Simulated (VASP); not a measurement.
**How PAW data sets and SCF solver change a VASP run on Pb (Lead)**

How sensitive are energy and pressure of Pb (Lead) to the PAW data sets and SCF solver? The series runs use LDA. The PAW data sets tried: minimal 64: Pb; recommended 64: Pb_d; recommended 54: Pb_d; gw 64: Pb_d_GW. The SCF solver tried: ALGO = Normal; ALGO = Fast; ALGO = VeryFast; ALGO = All; ALGO = Damped; AMIX = 0.1, BMIX = 0.01; AMIX = 0.8; IMIX = 1, AMIX = 0.2. The start is a cell from a database of measured crystal structures.

Calculated with VASP 6.6.1; LDA; plane waves and PAW (Pb), in the first sound run; inputs show where later runs differ.

### Step 1. Starting point

It takes space group Fm-3m (No. 225, cubic). The conventional cell has a = 4.950 Å, b = 4.950 Å, c = 4.950 Å, α = 90.00°, β = 90.00°, γ = 90.00°. Nearest to Pb lie 12 Pb at 3.50 Å.

### Step 2. PAW data sets: minimal 64: Pb

Data sets differ in which electrons are valence and how hard the partial waves are. LDA, the lowest rung, knows the local density alone.

The input, INCAR:

```
SYSTEM = Pb
PREC = Accurate
ENCUT = 400
EDIFF = 1E-06
NELM = 100
ISMEAR = -1
SIGMA = 0.05
LREAL = .FALSE.
ALGO = Normal
GGA = CA
NBANDS = 8
LORBIT = 11
LWAVE = .FALSE.
LCHARG = .FALSE.
KPAR = 2
ISIF = 2
```

The input, POSCAR:

```
Pb
1.0
    0.0000000000      2.4750200000      2.4750200000
    2.4750200000      0.0000000000      2.4750200000
    2.4750200000      2.4750200000      0.0000000000
Pb
1
Direct
    0.0000000000      0.0000000000      0.0000000000
```

The input, KPOINTS:

```
Automatic mesh
0
Gamma
9 9 9
0 0 0
```

PAW data sets: Pb (PBE family, release 64).

Command:

```console
$ mpirun -np 2 vasp_std
```

What it wrote:

```text
[banner, memory and clock lines left out]
running    2 mpi-ranks, on    1 nodes
 distrk:  each k-point on    1 cores,    2 groups
 distr:  one band on    1 cores,    1 groups

 POSCAR found type information on POSCAR Pb
 POSCAR found :  1 types and       1 ions
|                                                                             |
|               ----> ADVICE to this user running VASP <----                  |
|                                                                             |
|     You enforced a specific xc type in the INCAR file but a different       |
|     [... a line on the potential file left out ...]
|     I HOPE YOU KNOW WHAT YOU ARE DOING!                                     |
|                                                                             |

 LDA part: xc-table for (Slater(with rela. corr.)+CA(PZ))
 , standard interpolation
 POSCAR, INCAR and KPOINTS ok, starting setup
 FFT: planning ... GRIDC
 FFT: planning ... GRID_SOFT
 FFT: planning ... GRID
 WAVECAR not read
 entering main loop
       N       E                     dE             d eps       ncg     rms          rms(c)
DAV:   1     0.205019721400E+00    0.20502E+00   -0.12725E+03   560   0.298E+02
DAV:   2    -0.425785431909E+01   -0.44629E+01   -0.42513E+01   792   0.311E+01
DAV:   3    -0.429613501247E+01   -0.38281E-01   -0.38274E-01   704   0.327E+00
DAV:   4    -0.429618748564E+01   -0.52473E-04   -0.52473E-04   848   0.137E-01
DAV:   5    -0.429618754244E+01   -0.56801E-07   -0.57073E-07   760   0.335E-03    0.477E+00
DAV:   6    -0.428630578758E+01    0.98818E-02   -0.27836E-03   696   0.178E-01    0.290E+00
DAV:   7    -0.428077002932E+01    0.55358E-02   -0.67579E-03   592   0.276E-01    0.230E-01
DAV:   8    -0.428082749802E+01   -0.57469E-04   -0.58467E-05   880   0.401E-02    0.426E-02
DAV:   9    -0.428082581934E+01    0.16787E-05   -0.25023E-06   736   0.593E-03    0.369E-03
DAV:  10    -0.428082575499E+01    0.64352E-07   -0.63280E-07   616   0.296E-03
   1 F= -.42808258E+01 E0= -.42792750E+01  d E =-.310148E-02
```

It took 2.2 s on 2 MPI ranks of Intel Xeon 6975P-C (Granite Rapids), shared host; peak memory 0.23 GiB.

The logs omit lines about the potential files and the build; timing stands in the text.

From OUTCAR (step 2):

```text
ion  position               nearest neighbor table
   1  0.000  0.000  0.000-

  LATTYP: Found a face centered cubic cell.
 ALAT       =     4.9500400000

 Subroutine GETGRP returns: Found 48 space group operations
 (whereof 48 operations were pure point group operations)

The static configuration has the point symmetry O_h .

 Found     35 irreducible k-points:

   k-points           NKPTS =     35   k-points in BZ     NKDIM =     35   number of bands    NBANDS=      8

   dimension x,y,z NGX =    24 NGY =   24 NGZ =   24
   dimension x,y,z NGXF=    48 NGYF=   48 NGZF=   48

   ENCUT  =  400.0 eV  29.40 Ry    5.42 a.u.   5.71  5.71  5.71*2*pi/ulx,y,z

   NELECT =       4.0000    total number of electrons

 k-points in reciprocal lattice and weights: Automatic mesh
   0.00000000  0.00000000  0.00000000       0.001
   0.11111111  0.00000000  0.00000000       0.011
   0.22222222  0.00000000  0.00000000       0.011
   0.33333333  0.00000000  0.00000000       0.011
   0.44444444  0.00000000  0.00000000       0.011
   0.11111111  0.11111111  0.00000000       0.008
   0.22222222  0.11111111  0.00000000       0.033
   0.33333333  0.11111111  0.00000000       0.033
   0.44444444  0.11111111  0.00000000       0.033
[...]
-0.33333333  0.44444444  0.11111111       0.033
  -0.33333333  0.44444444  0.22222222       0.033

 average (electrostatic) potential at core
       1 -42.4824

 E-fermi :   4.4974

 k-point     1 :       0.0000    0.0000    0.0000
  band No.  band energies     occupation
      1      -7.0968      2.00000
      2      12.0532      0.00000
      3      12.0532      0.00000
      4      12.0532      0.00000
      5      14.5172      0.00000
      6      16.0737      0.00000
    ...

 k-point     2 :       0.1111    0.0000    0.0000
  band No.  band energies     occupation
      1      -6.8590      2.00000
      2       9.7077      0.00000
      3      11.7673      0.00000
      4      11.7673      0.00000
      5      14.0517      0.00000
      6      16.9481      0.00000
    ...

 k-point     3 :       0.2222    0.0000    0.0000
  band No.  band energies     occupation
      1      -6.1528      2.00000
      2       6.2445      0.00000
      3      11.1670      0.00000
      4      11.1670      0.00000
      5      13.6842      0.00000
      6      16.5470      0.00000
    ...

  Total       -0.3631975     -0.3631975     -0.3631975     -0.0000000     -0.0000000      0.0000000
  in kB      -19.1905461    -19.1905461    -19.1905461     -0.0000000     -0.0000000      0.0000000
  external PRESSURE =     -19.1905461 kB  Pullay stress =       0.0000000 kB

  energy-cutoff  :      400.00
  volume of cell :       30.32
      direct lattice vectors                 reciprocal lattice vectors
     0.000000000  2.475020000  2.475020000    -0.202018570  0.202018570  0.202018570
     2.475020000  0.000000000  2.475020000     0.202018570 -0.202018570  0.202018570
     2.475020000  2.475020000  0.000000000     0.202018570  0.202018570 -0.202018570

 POSITION                                       TOTAL-FORCE (eV/Angst)
 -----------------------------------------------------------------------------------
      0.00000      0.00000      0.00000         0.000000      0.000000      0.000000
 -----------------------------------------------------------------------------------
    total drift:                                0.000000     -0.000000     -0.000000

  FREE ENERGIE OF THE ION-ELECTRON SYSTEM (eV)
  ---------------------------------------------------
  free  energy   TOTEN  =        -4.2808257550 eV

  energy  without entropy=       -4.2777242701  energy(sigma->0) =       -4.27927501

 total charge
# of ion       s       p       d       tot
------------------------------------------
    1        1.741   1.338   0.072   3.151

[... 3 further parts left out ...]
```

The k-mesh is coarse for a metal. The PAW data sets were made with PBE, though LDA sets exist; this is a small mismatch. The data set Pb keeps the semicore shell frozen, which is cheaper and a little less accurate.

Numbers from this step:

* SCF cycles: 10
* electrons: 4
* bands: 8
* irreducible k-points: 35
* symmetry operations: 48
* free energy (TOTEN): -4.281 eV
* energy at zero smearing: -4.279 eV
* Fermi energy: 4.497 eV
* pressure: -1.919 GPa
* metallic: yes

The series starts at -4.2793 eV an atom and -1.92 GPa, after 10 cycles in 2.2 s.

### Step 3. PAW data sets: recommended 64: Pb d

This step: LDA; plane waves and PAW (Pb_d) (VASP 6.6.1).

INCAR: that of step 2 with these lines changed.

```diff
@@ -10,3 +10,3 @@
 GGA = CA
-NBANDS = 8
+NBANDS = 13
 LORBIT = 11
```

POSCAR is that of step 2.

KPOINTS is that of step 2.

The projector-augmented-wave data sets are Pb_d (PBE family, release 64).

Command:

```console
$ mpirun -np 2 vasp_std
```

What it wrote:

```text
[banner, memory and clock lines left out]
running    2 mpi-ranks, on    1 nodes
[...]
[... a notice as in an earlier step ...]

 LDA part: xc-table for (Slater(with rela. corr.)+CA(PZ))
 , standard interpolation
 POSCAR, INCAR and KPOINTS ok, starting setup
[...]
entering main loop
       N       E                     dE             d eps       ncg     rms          rms(c)
DAV:   1     0.992177475913E+02    0.99218E+02   -0.61461E+03   940   0.103E+03
DAV:   2     0.178100644489E+00   -0.99040E+02   -0.96099E+02   965   0.283E+02
DAV:   3    -0.423586602648E+01   -0.44140E+01   -0.44034E+01  1120   0.678E+01
DAV:   4    -0.433209944259E+01   -0.96233E-01   -0.96214E-01  1104   0.105E+01
[...]
DAV:   8    -0.429857648932E+01    0.37495E-03   -0.54654E-04  1338   0.365E-01    0.993E-03
DAV:   9    -0.429857517402E+01    0.13153E-05   -0.97487E-06  1245   0.533E-02    0.410E-03
DAV:  10    -0.429857538642E+01   -0.21240E-06   -0.32999E-07   750   0.716E-03
   1 F= -.42985754E+01 E0= -.42969974E+01  d E =-.315607E-02
```

The job ended after 1.8 s (2 MPI ranks; peak memory 0.23 GiB).

Parts of OUTCAR (step 3):

```text
  Total       -0.3939522     -0.3939522     -0.3939522     -0.0000000      0.0000000     -0.0000000
  in kB      -20.8155554    -20.8155554    -20.8155554     -0.0000000      0.0000000     -0.0000000
  external PRESSURE =     -20.8155554 kB  Pullay stress =       0.0000000 kB

 POSITION                                       TOTAL-FORCE (eV/Angst)
 -----------------------------------------------------------------------------------
      0.00000      0.00000      0.00000         0.000000     -0.000000      0.000000
 -----------------------------------------------------------------------------------
    total drift:                               -0.000000      0.000000      0.000000

  FREE ENERGIE OF THE ION-ELECTRON SYSTEM (eV)
  ---------------------------------------------------
  free  energy   TOTEN  =        -4.2985753864 eV

  energy  without entropy=       -4.2954193172  energy(sigma->0) =       -4.29699735

[... 1 part as in an earlier step ...]

[... 2 further parts left out ...]
[key lines of the parts left out:]
E-fermi :   6.7994
```

With 14 valence electrons the pressure is -2.08 GPa, -0.16 GPa from the first of the series, after 10 cycles in 1.8 s.

### Step 4. PAW data sets: recommended 54: Pb d

INCAR is that of step 3.

POSCAR is that of step 3.

KPOINTS is that of step 3.

PAW data sets: Pb_d (PBE family, release 54).

Command:

```console
$ mpirun -np 2 vasp_std
```

What it wrote:

```text
[... set-up lines as in an earlier step ...]
 entering main loop
       N       E                     dE             d eps       ncg     rms          rms(c)
[... 10 cycles as in an earlier step ...]
   1 F= -.42985754E+01 E0= -.42969974E+01  d E =-.315607E-02
```

Elapsed: 1.8 s, on 2 MPI ranks; peak memory 0.23 GiB; 2.6 s of CPU time.

From OUTCAR (step 4):

```text
[... 6 parts as in an earlier step ...]

[... 1 further part left out ...]
[key lines of the parts left out:]
E-fermi :   6.7994
```

With 14 valence electrons the pressure is -2.08 GPa, -0.16 GPa from the first of the series, after 10 cycles in 1.8 s.

### Step 5. PAW data sets: GW 64: Pb d GW

This step: LDA; plane waves and PAW (Pb_d_GW) (VASP 6.6.1).

INCAR: that of step 4 with these lines changed.

```diff
@@ -10,3 +10,3 @@
 GGA = CA
-NBANDS = 13
+NBANDS = 14
 LORBIT = 11
```

POSCAR is that of step 4.

KPOINTS is that of step 4.

PAW data sets: Pb_d_GW (PBE family, release 64).

Command:

```console
$ mpirun -np 2 vasp_std
```

What it wrote:

```text
[... set-up lines as in an earlier step ...]
 entering main loop
       N       E                     dE             d eps       ncg     rms          rms(c)
DAV:   1     0.942615780408E+02    0.94262E+02   -0.66949E+03  1230   0.171E+03
DAV:   2    -0.240142909942E+01   -0.96663E+02   -0.91986E+02  1392   0.404E+02
DAV:   3    -0.432388621678E+01   -0.19225E+01   -0.19194E+01  1436   0.516E+01
DAV:   4    -0.434186574275E+01   -0.17980E-01   -0.17979E-01  1210   0.378E+00
[...]
DAV:   8    -0.429770520515E+01    0.40306E-03   -0.59922E-04  1492   0.610E-01    0.783E-03
DAV:   9    -0.429770761744E+01   -0.24123E-05   -0.81383E-06  1262   0.477E-02    0.396E-03
DAV:  10    -0.429770775960E+01   -0.14216E-06   -0.43140E-07   832   0.125E-02
   1 F= -.42977078E+01 E0= -.42961304E+01  d E =-.315472E-02
```

Wall time 2.8 s (2 MPI ranks); peak memory 0.25 GiB; 4.7 s of CPU time.

From OUTCAR (step 5):

```text
  Total       -0.4779338     -0.4779338     -0.4779338     -0.0000000     -0.0000000     -0.0000000
  in kB      -25.2529545    -25.2529545    -25.2529545     -0.0000000     -0.0000000     -0.0000000
  external PRESSURE =     -25.2529545 kB  Pullay stress =       0.0000000 kB

 POSITION                                       TOTAL-FORCE (eV/Angst)
 -----------------------------------------------------------------------------------
      0.00000      0.00000      0.00000        -0.000000      0.000000      0.000000
 -----------------------------------------------------------------------------------
    total drift:                                0.000000      0.000000     -0.000000

  FREE ENERGIE OF THE ION-ELECTRON SYSTEM (eV)
  ---------------------------------------------------
  free  energy   TOTEN  =        -4.2977077596 eV

  energy  without entropy=       -4.2945530387  energy(sigma->0) =       -4.29613040

[... 1 part as in an earlier step ...]

[... 2 further parts left out ...]
[key lines of the parts left out:]
E-fermi :   3.2734
```

With 16 valence electrons the pressure is -2.53 GPa, -0.61 GPa from the first of the series, after 10 cycles in 2.8 s.

### Step 6. The PAW data sets series as a table

This step: convergence of LDA results with the datasets; plane waves and PAW (VASP 6.6.1).

This step runs nothing: it gathers the runs above.

Results of the series, by row:

| setting | status | pressure (GPa) | SCF cycles | wall time (s) |
| --- | --- | --- | --- | --- |
| minimal 64: Pb, 400 eV | converged | -1.919 | 10 | 2.2 |
| recommended 64: Pb_d, 400 eV | converged | -2.082 | 10 | 1.8 |
| recommended 54: Pb_d, 400 eV | converged | -2.082 | 10 | 1.8 |
| gw 64: Pb_d_GW, 400 eV | converged | -2.525 | 10 | 2.8 |

### Step 7. SCF solver: ALGO = Normal

This step: LDA; plane waves and PAW (Pb_d) (VASP 6.6.1).

All solvers should reach one answer; they differ in cycles and robustness.

INCAR: that of step 5 with these lines changed.

```diff
@@ -10,3 +10,3 @@
 GGA = CA
-NBANDS = 14
+NBANDS = 13
 LORBIT = 11
```

POSCAR is that of step 5.

KPOINTS is that of step 5.

PAW data sets: Pb_d (PBE family, release 64).

Command:

```console
$ mpirun -np 2 vasp_std
```

What it wrote:

```text
[... set-up lines as in an earlier step ...]
 entering main loop
       N       E                     dE             d eps       ncg     rms          rms(c)
[... 10 cycles as in an earlier step ...]
   1 F= -.42985754E+01 E0= -.42969974E+01  d E =-.315607E-02
```

Run time: 2.4 s. Hardware: 2 MPI ranks; peak memory 0.22 GiB.

OUTCAR, selected parts (step 7):

```text
   NELECT =      14.0000    total number of electrons

 E-fermi :   6.7994

 k-point     1 :       0.0000    0.0000    0.0000
  band No.  band energies     occupation
    ...
      2      -9.9805      2.00000
      3      -9.9805      2.00000
      4      -9.8355      2.00000
      5      -9.8355      2.00000
      6      -4.8341      2.00000
      7      14.2978      0.00000
      8      14.2978      0.00000
      9      14.2978      0.00000
     10      16.7911      0.00000
     11      18.4137      0.00000
    ...

[... 12 parts as in an earlier step ...]

[... 9 further parts left out ...]
```

This step gave:

* electrons: 14
* bands: 13
* free energy (TOTEN): -4.299 eV
* energy at zero smearing: -4.297 eV
* Fermi energy: 6.799 eV
* pressure: -2.082 GPa

The series starts at -4.2970 eV an atom and -2.08 GPa, after 10 cycles in 2.4 s.

### Step 8. SCF solver: ALGO = Fast

INCAR: that of step 7 with these lines changed.

```diff
@@ -8,3 +8,3 @@
 LREAL = .FALSE.
-ALGO = Normal
+ALGO = Fast
 GGA = CA
```

POSCAR is that of step 7.

KPOINTS is that of step 7.

Command:

```console
$ mpirun -np 2 vasp_std
```

What it wrote:

```text
[... set-up lines as in an earlier step ...]
 entering main loop
       N       E                     dE             d eps       ncg     rms          rms(c)
[... 5 cycles as in an earlier step ...]
RMM:   6    -0.430439461319E+01    0.32240E-01   -0.40072E-02  1088   0.305E+00    0.341E-01
RMM:   7    -0.429861855780E+01    0.57761E-02   -0.19866E-02  1095   0.167E+00    0.869E-02
RMM:   8    -0.429850555491E+01    0.11300E-03   -0.30119E-03  1348   0.703E-01    0.167E-02
RMM:   9    -0.429856157784E+01   -0.56023E-04   -0.62869E-04  1280   0.244E-01    0.165E-02
RMM:  10    -0.429858182519E+01   -0.20247E-04   -0.24062E-04  1180   0.283E-01    0.207E-02
RMM:  11    -0.429857021852E+01    0.11607E-04   -0.91572E-05  1274   0.128E-01    0.968E-04
RMM:  12    -0.429857486872E+01   -0.46502E-05   -0.46455E-05  1243   0.669E-02    0.190E-03
RMM:  13    -0.429857542887E+01   -0.56015E-06   -0.54946E-06   924   0.267E-02
   1 F= -.42985754E+01 E0= -.42969973E+01  d E =-.315623E-02
```

It took 2.8 s on 2 MPI ranks; peak memory 0.22 GiB; 4.2 s of CPU time.

OUTCAR, selected parts (step 8):

```text
  Total       -0.3815672     -0.3815672     -0.3815672     -0.0000000     -0.0000000     -0.0000000
  in kB      -20.1611598    -20.1611598    -20.1611598     -0.0000000     -0.0000000     -0.0000000
  external PRESSURE =     -20.1611598 kB  Pullay stress =       0.0000000 kB

 POSITION                                       TOTAL-FORCE (eV/Angst)
 -----------------------------------------------------------------------------------
      0.00000      0.00000      0.00000         0.000000     -0.000000     -0.000000
 -----------------------------------------------------------------------------------
    total drift:                                0.000000     -0.000000     -0.000000

  FREE ENERGIE OF THE ION-ELECTRON SYSTEM (eV)
  ---------------------------------------------------
  free  energy   TOTEN  =        -4.2985754289 eV

  energy  without entropy=       -4.2954191971  energy(sigma->0) =       -4.29699731

[... 2 parts as in an earlier step ...]

[... 1 further part left out ...]
[key lines of the parts left out:]
E-fermi :   6.7993
```

Against the first of the series the energy stays within 0.01 meV an atom; the pressure moves by +0.07 GPa, after 13 cycles in 2.8 s.

### Step 9. SCF solver: ALGO = VeryFast

INCAR: that of step 8 with these lines changed.

```diff
@@ -8,3 +8,3 @@
 LREAL = .FALSE.
-ALGO = Fast
+ALGO = VeryFast
 GGA = CA
```

POSCAR is that of step 8.

KPOINTS is that of step 8.

Command:

```console
$ mpirun -np 2 vasp_std
```

What it wrote:

```text
[... set-up lines as in an earlier step ...]
 entering main loop
       N       E                     dE             d eps       ncg     rms          rms(c)
RMM:   1     0.131045380306E+03    0.13105E+03   -0.43294E+03   455   0.888E+02
RMM:   2     0.127512814614E+01   -0.12977E+03   -0.13411E+03   455   0.245E+02
RMM:   3    -0.151211998978E+01   -0.27872E+01   -0.10541E+02   455   0.134E+02
RMM:   4    -0.375432752149E+01   -0.22422E+01   -0.18645E+01   455   0.628E+01
[...]
RMM:  18    -0.429857168756E+01    0.86575E-05   -0.75032E-05  1293   0.104E-01    0.128E-03
RMM:  19    -0.429857498068E+01   -0.32931E-05   -0.33575E-05  1264   0.626E-02    0.138E-03
RMM:  20    -0.429857534370E+01   -0.36302E-06   -0.30913E-06   904   0.244E-02
   1 F= -.42985753E+01 E0= -.42969972E+01  d E =-.315624E-02
```

It took 3.2 s on 2 MPI ranks; peak memory 0.22 GiB; 5.4 s of CPU time.

From OUTCAR (step 9):

```text
  Total       -0.3860436     -0.3860436     -0.3860436      0.0000000     -0.0000000     -0.0000000
  in kB      -20.3976816    -20.3976816    -20.3976816      0.0000000     -0.0000000     -0.0000000
  external PRESSURE =     -20.3976816 kB  Pullay stress =       0.0000000 kB

 POSITION                                       TOTAL-FORCE (eV/Angst)
 -----------------------------------------------------------------------------------
      0.00000      0.00000      0.00000         0.000000      0.000000      0.000000
 -----------------------------------------------------------------------------------
    total drift:                               -0.000000      0.000000      0.000000

  FREE ENERGIE OF THE ION-ELECTRON SYSTEM (eV)
  ---------------------------------------------------
  free  energy   TOTEN  =        -4.2985753437 eV

  energy  without entropy=       -4.2954190993  energy(sigma->0) =       -4.29699722

[... 2 parts as in an earlier step ...]

[... 1 further part left out ...]
[key lines of the parts left out:]
E-fermi :   6.7994
```

Against the first of the series the energy stays within 0.01 meV an atom; the pressure moves by +0.04 GPa, after 20 cycles in 3.2 s.

(Continued in part 2 of 2.)

[Lines on the potential files, build, host, timing and source positions are cut from VASP's logs without a mark.]

[Logs are printed without paths, hosts, clocks, repeated set-up lines and the standing remarks that a program may print on its own settings, such as how far it seeks lower states.]

[Hosts, paths, dates, database ids (printed as entryN), source tags and the programs' standing remarks are cut or masked in the printed files.]

[A measured line is paired with the nearest computed mode of its activity, which favours agreement.]

[In band tables of VASP the shares of atoms and orbitals are scaled to a sum of 1 inside the atoms' spheres.]
